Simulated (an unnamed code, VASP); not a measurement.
# In17Ga15As32 (In0.535Ga0.465As, zincblende random alloy): VASP beside the unnamed code

One calculation is typed for both programs; each brings its own data sets. How far apart do they land? The cell is invented: As first built, before any earlier steps moved the atoms or strained the cell (in the runner's words): 2x2x2 conventional cells of the InAs type (64 atoms: 15 Ga, 32 As, 17 In); In/Ga share their sites, the best of 600 random draws by like-pair counts in two shells; start lattice by linear mixing of the end members' cells; atoms moved at random by 0.02 A. It may not be a known or stable phase. The structure shown is the end of the unnamed-code relaxation below.

Method: plane waves, with VASP 6.6.1 beside it; PBE, in the unnamed code.

**1. Set-up**

The cell holds 64 atoms: 15 Ga, 32 As and 17 In. Cell: a = 11.958 Å, b = 11.965 Å, c = 11.969 Å, α = 90.0°, β = 90.0°, γ = 90.0°. It derives from InAs (InAs type, space group 216), repeated 2×2×2. As first built, before any earlier steps moved the atoms or strained the cell (in the runner's words): 2x2x2 conventional cells of the InAs type (64 atoms: 15 Ga, 32 As, 17 In); In/Ga share their sites, the best of 600 random draws by like-pair counts in two shells; start lattice by linear mixing of the end members' cells; atoms moved at random by 0.02 A.

**2. The unnamed code: relaxation, PBE**

The unnamed code runs on its default PAW (the set named soft_2) files.

This run makes the geometry at which the two programs are then compared.

Contents of input.yaml:

```yaml
crystal:
  lattice:
    - [11.95274, -0.00156, -0.00212]
    - [-0.00156, 11.95995, -0.00102]
    - [-0.00212, -0.00102, 11.96422]
  atoms:
    - { symbol: Ga, position: [0.00085, 0.0048, 0.0059] }
    - { symbol: Ga, position: [0.00352, 0.25006, 0.24637] }
    - { symbol: Ga, position: [0.25023, 0.00702, 0.24716] }
    - { symbol: Ga, position: [0.24798, 0.25419, 0.00692] }
    - { symbol: Ga, position: [0.25043, 0.25218, 0.49347] }
    - { symbol: Ga, position: [0.00421, 0.49515, 0.00393] }
    - { symbol: Ga, position: [0.2528, 0.49385, 0.24618] }
    - { symbol: Ga, position: [0.24966, 0.49446, 0.75536] }
    - { symbol: Ga, position: [0.49576, 0.25224, 0.24733] }
    - { symbol: Ga, position: [0.74927, 0.99995, 0.24966] }
    - { symbol: Ga, position: [0.75353, 0.99796, 0.75064] }
    - { symbol: Ga, position: [0.49535, 0.49761, 0.00773] }
    - { symbol: Ga, position: [0.50261, 0.74848, 0.25005] }
    - { symbol: Ga, position: [0.74855, 0.49933, 0.24698] }
    - { symbol: Ga, position: [0.7481, 0.75267, 0.4954] }
    - { symbol: As, position: [0.12944, 0.13262, 0.36903] }
    - { symbol: As, position: [0.12546, 0.37476, 0.12598] }
    - { symbol: As, position: [0.36993, 0.13423, 0.12881] }
    - { symbol: As, position: [0.37018, 0.36914, 0.36754] }
    - { symbol: As, position: [0.12664, 0.12741, 0.89208] }
    - { symbol: As, position: [0.13731, 0.37289, 0.6239] }
    - { symbol: As, position: [0.36904, 0.13121, 0.61498] }
    - { symbol: As, position: [0.36881, 0.37845, 0.8862] }
    - { symbol: As, position: [0.1333, 0.61754, 0.36391] }
    - { symbol: As, position: [0.12524, 0.88704, 0.12567] }
    - { symbol: As, position: [0.38099, 0.61883, 0.13383] }
    - { symbol: As, position: [0.37477, 0.87484, 0.35966] }
    - { symbol: As, position: [0.12314, 0.61181, 0.87704] }
    - { symbol: As, position: [0.12568, 0.87466, 0.6224] }
    - { symbol: As, position: [0.36878, 0.61647, 0.63209] }
    - { symbol: As, position: [0.37541, 0.87506, 0.87598] }
    - { symbol: As, position: [0.62341, 0.12699, 0.35798] }
    - { symbol: As, position: [0.61716, 0.37885, 0.13124] }
    - { symbol: As, position: [0.8809, 0.1191, 0.13382] }
    - { symbol: As, position: [0.87602, 0.37334, 0.36016] }
    - { symbol: As, position: [0.63119, 0.11942, 0.8697] }
    - { symbol: As, position: [0.62569, 0.37487, 0.62288] }
    - { symbol: As, position: [0.87091, 0.1217, 0.63098] }
    - { symbol: As, position: [0.88187, 0.38091, 0.88269] }
    - { symbol: As, position: [0.63082, 0.63069, 0.36896] }
    - { symbol: As, position: [0.62546, 0.87476, 0.13685] }
    - { symbol: As, position: [0.87707, 0.61129, 0.12324] }
    - { symbol: As, position: [0.86332, 0.87572, 0.37301] }
    - { symbol: As, position: [0.61707, 0.61721, 0.88633] }
    - { symbol: As, position: [0.63615, 0.87445, 0.62433] }
    - { symbol: As, position: [0.86904, 0.63142, 0.61518] }
    - { symbol: As, position: [0.87736, 0.88718, 0.87991] }
    - { symbol: In, position: [0.99844, 0.00234, 0.49562] }
    - { symbol: In, position: [0.00462, 0.24999, 0.75414] }
    - { symbol: In, position: [0.24795, 0.00499, 0.75167] }
    - { symbol: In, position: [0.99837, 0.74994, 0.2475] }
    - { symbol: In, position: [0.24988, 0.74586, 0.00413] }
    - { symbol: In, position: [0.00251, 0.49769, 0.49545] }
    - { symbol: In, position: [0.99819, 0.74976, 0.75194] }
    - { symbol: In, position: [0.25333, 0.74718, 0.49548] }
    - { symbol: In, position: [0.50054, 0.00217, 0.00518] }
    - { symbol: In, position: [0.7516, 0.24941, 0.00575] }
    - { symbol: In, position: [0.50227, 0.99949, 0.4934] }
    - { symbol: In, position: [0.49604, 0.25163, 0.75175] }
    - { symbol: In, position: [0.75041, 0.24762, 0.49327] }
    - { symbol: In, position: [0.75095, 0.74961, 0.00374] }
    - { symbol: In, position: [0.49832, 0.50037, 0.49428] }
    - { symbol: In, position: [0.50241, 0.7472, 0.75014] }
    - { symbol: In, position: [0.7503, 0.50277, 0.75206] }
kpoints:
  mp_grid: { grid: [2, 2, 2], shift: [0.5, 0.5, 0.5] }
hamiltonian:
  xc: pbe
scf:
  occupations: { method: fermi_dirac, width: 0.01 }
output:
  forces: true
  stress: true
relax:
  f_tol: 0.02
  max_steps: 25
  cell: { stress_tol: 0.1 }
basis:
  ecutwfc: "300 eV"
```

The run is started by

```
$ dft run input.yaml --threads 32 --pin off --max-ram 143360MiB --backend cuda --events-out ev --progress --plain --runs-dir out
```

Numbers of over 12 decimals in the logs are rounded to 6 here.

What it wrote:

```text
Warning: basis.ecutwfc = 300 eV is below the records' recommended 420 eV, and the density's cutoff is lower with it unless basis.ecutrho_ratio is high enough to keep the records' density cutoff: compare with a run at a higher cutoff
Engine: dft, aarch64-unknown-linux-gnu
Pseudopotentials: kind: paw
Pseudopotential: Ga, paw, valence charge 13, recommended cutoff 420 eV (normal), Ga.paw
Pseudopotential: As, paw, valence charge 15, recommended cutoff 420 eV (normal), As.paw
Pseudopotential: In, paw, valence charge 13, recommended cutoff 420 eV (normal), In.paw
device memory: the entry about to start is reckoned to put 16.4 GiB on a device that reports 182.5 GiB free
GPU FFT provider: cuFFT
GPU libraries: cuBLAS 13.8.1, cuFFT 12.4.0, cuSOLVER 12.3.2
GPU matrix products: emulated (plane waves: as basis.precision tells), large ones in fixed point in workspaces of 1.00 GiB
Crystal: 64 atoms, lattice volume = 1710.335 Å³
Basis set: ecut = 300 eV, 20183 PW (Γ), exchange–correlation on 144×144×144 points (8 copies of the dense FFT grid, shifted against one another)
Bands: 538, of which v1, the nominal top of the filled ones, is band 448 counted from 1 (447 counted from 0)
k-points: 4 of 8 (time reversal used)
GPU buffer pool allocated for 373248 grid points (all kernels)
GPU transforms: local potential and band sums: pruned to the plane-wave sphere, on 72×72×72
relax step   1: F+E_penalty+E_count = -307317.58747505 eV  Δ(F+E_penalty+E_count) = +0.000e0 eV  max|allowed force component| = 1.502e-2 eV/Å  Δτ_max = 0.0000 Å  P = +0.122 GPa  Ω = 1710.335 Å³  (9 SCF iters, dr2 threshold 1.00e-7 eV, accepted)
[...]
relax step   2: F+E_penalty+E_count = -307317.38798865 eV  Δ(F+E_penalty+E_count) = +1.995e-1 eV  max|allowed force component| = 2.471e-2 eV/Å  Δτ_max = 0.0070 Å  P = -0.243 GPa  Ω = 1716.509 Å³  energy of the carried Pulay correction = -1.969e-1 eV  (7 SCF iters, dr2 threshold 4.34e-8 eV, rejected (line search))
[...]
relax step   3: F+E_penalty+E_count = -307317.52153482 eV  Δ(F+E_penalty+E_count) = +6.594e-2 eV  max|allowed force component| = 5.656e-3 eV/Å  Δτ_max = 0.0034 Å  P = -0.003 GPa  Ω = 1712.440 Å³  energy of the carried Pulay correction = -6.722e-2 eV  (8 SCF iters, accepted)
[...]
relax step   4: F+E_penalty+E_count = -307317.58819895 eV  Δ(F+E_penalty+E_count) = -6.666e-2 eV  max|allowed force component| = 5.862e-3 eV/Å  Δτ_max = 0.0000 Å  P = +0.055 GPa  Ω = 1712.440 Å³  stress off target by 6.20e-2 GPa  SCF on the basis re-selected at this cell (its energy is not comparable with the rows above)  (6 SCF iters)
basis re-selected at this cell: Δ(F+E_penalty+E_count) = -6.666e-2 eV, ΔP = +0.058 GPa vs the last step (what re-selecting the basis moved, of the pressure what is left beyond the Pulay correction that the steps carried, after the strain that the cell walked since its last selection, with what the two solves' SCF thresholds leave and, on support functions, any second-order correction that the steps lacked; it is no m [...]
SCF converged after 6 iterations
Free energy (F): -307317.588199 eV
Internal energy: -307317.588199 eV  (E = F + TS)
E sigma→0 (E₀):  -307317.588199 eV
Fermi energy:    7.565404 eV
--- Forces (eV/Å), atoms counted from 1 ---
  max |Σ_I F_I| component: 3.87e-7 eV/Å
--- Stress (GPa, compression-positive) ---
        0.050276      -0.000671       0.000514
       -0.000671       0.053678       0.002323
        0.000514       0.002323       0.061373
  P = ⅓ Tr σ = 0.0551 GPa (0.551 kbar)
--- Band table (eV) ---
--- Relaxed structure (3 steps of the walk, 2 accepted, 1 SCFs on fresh bases) ---
  F+E_penalty+E_count = -307317.58819895 eV   max|allowed force component| = 5.862e-3 eV/Å   (the final SCF, on the basis selected at the relaxed cell)
  cell:  # Å, volume = 1712.4399 Å³
    - [11.957574, -0.00164393, -0.00210549]
    - [-0.00164395, 11.964882, -0.000919368]
    - [-0.00210544, -0.000919314, 11.969165]
  atoms:
    [... one line an atom ...]
```

It took 5.2 s on 1 × NVIDIA GB200 with 32 threads of Arm Neoverse V2, shared host; peak memory 1.5 GiB.

**3. VASP: single point, PBE**

The same cell, functional, mesh and smearing now go to VASP, with its own data sets.

Lines of VASP's logs that name or quote its potential files are left out.

Contents of INCAR:

```
SYSTEM = In17Ga15As32
PREC = Accurate
ENCUT = 400
EDIFF = 1E-06
NELM = 120
ISMEAR = -1
SIGMA = 0.01
LREAL = Auto
ALGO = Normal
GGA = PE
NBANDS = 336
LORBIT = 11
LWAVE = .FALSE.
LCHARG = .FALSE.
ISIF = 2
ISYM = 0
LASPH = .TRUE.
GGA_COMPAT = .FALSE.
EFERMI = MIDGAP
KPAR = 4
```

Contents of POSCAR:

```
In17Ga15As32
1.0
   11.9575740000     -0.0016440000     -0.0021050000
   -0.0016440000     11.9648820000     -0.0009190000
   -0.0021050000     -0.0009190000     11.9691650000
Ga As In
15 32 17
Direct
    0.0009000000      0.0048600000      0.0060600000
    0.0036700000      0.2499800000      0.2462500000
    0.2502400000      0.0072100000      0.2471500000
    0.2479100000      0.2542000000      0.0070300000
    0.2504100000      0.2523000000      0.4933400000
    0.0042700000      0.4950300000      0.0039600000
    0.2528000000      0.4937300000      0.2460600000
    0.2496400000      0.4943800000      0.7555000000
    0.4956200000      0.2523200000      0.2472900000
    0.7492500000      0.9998900000      0.2497100000
    0.7535700000      0.9978900000      0.7506200000
    0.4952600000      0.4975400000      0.0079600000
    0.5026900000      0.7484800000      0.2500500000
    0.7485900000      0.4993100000      0.2469100000
    0.7480600000      0.7527400000      0.4952800000
    0.1294600000      0.1326700000      0.3690100000
    0.1254700000      0.3747100000      0.1259500000
    0.3698900000      0.1343200000      0.1288100000
    0.3701300000      0.3691700000      0.3674400000
    0.1266200000      0.1274400000      0.8922600000
    0.1374200000      0.3729500000      0.6238700000
    0.3688900000      0.1313500000      0.6148700000
    0.3687600000      0.3784500000      0.8863700000
    0.1333500000      0.6173900000      0.3637700000
    0.1253100000      0.8871500000      0.1257300000
    0.3810200000      0.6187900000      0.1339500000
    0.3748200000      0.8748700000      0.3595400000
    0.1230900000      0.6117000000      0.8771000000
    0.1256500000      0.8746000000      0.6223500000
    0.3687100000      0.6163800000      0.6321700000
    0.3753900000      0.8751200000      0.8759900000
    0.6233300000      0.1270100000      0.3577300000
    0.6171700000      0.3787900000      0.1312700000
    0.8809500000      0.1190300000      0.1339300000
    0.8761200000      0.3732300000      0.3599700000
    0.6312700000      0.1193800000      0.8696100000
    0.6257500000      0.3748400000      0.6228200000
    0.8708400000      0.1217000000      0.6310700000
    0.8819700000      0.3810600000      0.8826700000
    0.6308500000      0.6306800000      0.3689000000
    0.6254800000      0.8747600000      0.1369700000
    0.8771600000      0.6111500000      0.1232000000
    0.8632600000      0.8757100000      0.3729700000
    0.6168900000      0.6171700000      0.8865400000
    0.6362200000      0.8744500000      0.6242500000
    0.8689400000      0.6315600000      0.6150700000
    0.8773500000      0.8873100000      0.8800500000
    0.9983600000      0.0023500000      0.4956200000
    0.0046800000      0.2500300000      0.7541900000
    0.2478600000      0.0050200000      0.7516700000
    0.9983600000      0.7499400000      0.2475200000
    0.2499000000      0.7458200000      0.0041900000
    0.0024900000      0.4976900000      0.4954100000
    0.9981200000      0.7497800000      0.7520500000
    0.2533400000      0.7471000000      0.4953900000
    0.5005800000      0.0021900000      0.0052200000
    0.7518000000      0.2493900000      0.0057100000
    0.5023000000      0.9995900000      0.4933500000
    0.4960000000      0.2516700000      0.7517800000
    0.7504100000      0.2475000000      0.4931200000
    0.7509600000      0.7495900000      0.0038600000
    0.4983100000      0.5003300000      0.4942600000
    0.5024100000      0.7472000000      0.7501500000
    0.7502200000      0.5028800000      0.7521100000
```

Contents of KPOINTS:

```
Points of the shifted mesh
8
Reciprocal
 0.2500000000  0.2500000000  0.2500000000 1
 0.2500000000  0.2500000000  0.7500000000 1
 0.2500000000  0.7500000000  0.2500000000 1
 0.2500000000  0.7500000000  0.7500000000 1
 0.7500000000  0.2500000000  0.2500000000 1
 0.7500000000  0.2500000000  0.7500000000 1
 0.7500000000  0.7500000000  0.2500000000 1
 0.7500000000  0.7500000000  0.7500000000 1
```

PAW data sets: Ga_d, As and In_d (PBE family, release 64).

The run is started by

```
$ mpirun -np 8 vasp_std
```

What it wrote:

```text
[banner, memory and clock lines left out]
running    8 mpi-ranks, on    1 nodes
[...]
|                                                                             |
|           W    W    AA    RRRRR   N    N  II  N    N   GGGG   !!!           |
|           W    W   A  A   R    R  NN   N  II  NN   N  G    G  !!!           |
|           W    W  A    A  R    R  N N  N  II  N N  N  G       !!!           |
|           W WW W  AAAAAA  RRRRR   N  N N  II  N  N N  G  GGG   !            |
|           WW  WW  A    A  R   R   N   NN  II  N   NN  G    G                |
|           W    W  A    A  R    R  N    N  II  N    N   GGGG   !!!           |
|                                                                             |
|     For optimal performance we recommend to set                             |
|       NCORE = 2 up to number-of-cores-per-socket                            |
|     NCORE specifies how many cores store one orbital (NPAR=cpu/NCORE).      |
|     This setting can greatly improve the performance of VASP for DFT.       |
|     The default, NCORE=1 might be grossly inefficient on modern             |
|     multi-core architectures or massively parallel machines. Do your        |
|     Unfortunately you need to use the default for GW and RPA                |
|     calculations (for HF NCORE is supported but not extensively tested      |
|     yet).                                                                   |
|                                                                             |

 LDA part: xc-table for (Slater+PW92), standard interpolation
 POSCAR, INCAR and KPOINTS ok, starting setup
[...]
entering main loop
       N       E                     dE             d eps       ncg     rms          rms(c)
DAV:   1     0.641881160051E+04    0.64188E+04   -0.20122E+05  5432   0.180E+03
DAV:   2     0.125791527049E+04   -0.51609E+04   -0.50500E+04  5440   0.524E+02
DAV:   3    -0.634891893704E+02   -0.13214E+04   -0.12376E+04  6232   0.234E+02
DAV:   4    -0.245877543821E+03   -0.18239E+03   -0.17564E+03  6664   0.756E+01
[...]
DAV:  17    -0.254211678742E+03   -0.23558E-05   -0.11019E-05  4328   0.189E-02    0.187E-03
DAV:  18    -0.254211679935E+03   -0.11927E-05   -0.84367E-06  3864   0.108E-02    0.543E-03
DAV:  19    -0.254211679985E+03   -0.50582E-07   -0.12246E-06  3552   0.552E-03
   1 F= -.25421168E+03 E0= -.25421168E+03  d E =-.150703E-20
```

From OUTCAR (step 3):

```text
  Total       -0.6642228     -0.7211542     -0.6360123     -0.0100537     -0.0097261      0.0278913
  in kB       -0.6214541     -0.6747197     -0.5950600     -0.0094063     -0.0090998      0.0260954
  external PRESSURE =      -0.6304113 kB  Pullay stress =       0.0000000 kB

 POSITION                                       TOTAL-FORCE (eV/Angst)
 -----------------------------------------------------------------------------------
      0.01074      0.05814      0.07253        -0.001782     -0.007049     -0.004910
      0.04295      2.99075      2.94717        -0.001563     -0.001309      0.001351
      2.99173      0.08563      2.95765        -0.000777     -0.005064      0.003845
      2.96397      3.04106      0.08339         0.002142     -0.001496     -0.003921
      2.99284      3.01787      5.90411        -0.002855      0.001065      0.005555
      0.05024      5.92296      0.04693        -0.004075      0.007427     -0.000932
      3.02155      5.90678      2.94415         0.000992      0.002824     -0.001699
      2.98269      5.91409      9.04172        -0.000694      0.003394     -0.003877
      5.92548      3.01794      2.95858         0.007214      0.000849      0.000590
      8.95704     11.96210      2.98632        -0.000498      0.003530     -0.002089
      9.00765     11.93771      8.98179        -0.004296     -0.002545      0.000722
      5.92127      5.95219      0.09377         0.002678     -0.002292     -0.004689
      6.00920      8.95442      2.99114        -0.002733     -0.001267     -0.000239
      8.94998      5.97273      2.95327        -0.003177     -0.000423      0.002138
[...]
-----------------------------------------------------------------------------------
    total drift:                                0.038738     -0.037122      0.027311

  FREE ENERGIE OF THE ION-ELECTRON SYSTEM (eV)
  ---------------------------------------------------
  free  energy   TOTEN  =      -254.2116799853 eV

  energy  without entropy=     -254.2116799853  energy(sigma->0) =     -254.21167999

[... 2 further parts left out ...]
```

The run ends at a pressure of -0.06 GPa, with forces up to 0.036 eV/Å.

**4. Side by side**

Known differences besides the potentials themselves: the data sets hold 896 valence electrons in the unnamed code (on its default PAW (the set named soft_2) files) and 576 in VASP; the cutoff is 300 eV in the unnamed code and 400 eV in VASP (PREC = Accurate, projectors in real space); the unnamed code's log warns that its cutoff lies below the recommended one. Total energies have different zeros and are not compared.

The two programs side by side:

```csv
quantity,unnamed code,VASP,difference
gap on the k mesh (eV),0.931,0.930,+0.001
```

A gap on the mesh is an upper bound, since the band edges may lie between its points.

**5. Outcome**

* difference in gap on the k mesh (single point, PBE): 0.0011 eV

In words: The difference in gap on the k mesh is 0.0011 eV (single point, PBE), within the 0.08 eV picked in this series as the mark of a large difference. The data sets hold unlike numbers of valence electrons (896 in the unnamed code and 576 in VASP), so part of the differences may come from the potentials. Such differences can come from data sets, numerical settings and the points named under the comparisons, not from the functional's error against experiment.

[Lines on the potential files, build, host, timing and source positions are cut from VASP's logs without a mark.]

[Logs are printed without paths, hosts, clocks, repeated set-up lines and the standing remarks that a program may print on its own settings, such as how far it seeks lower states.]

[Hosts, paths, dates, database ids (printed as entryN), source tags and the programs' standing remarks are cut or masked in the printed files.]

[VASP runs that did not converge can be left out without a line of their own.]
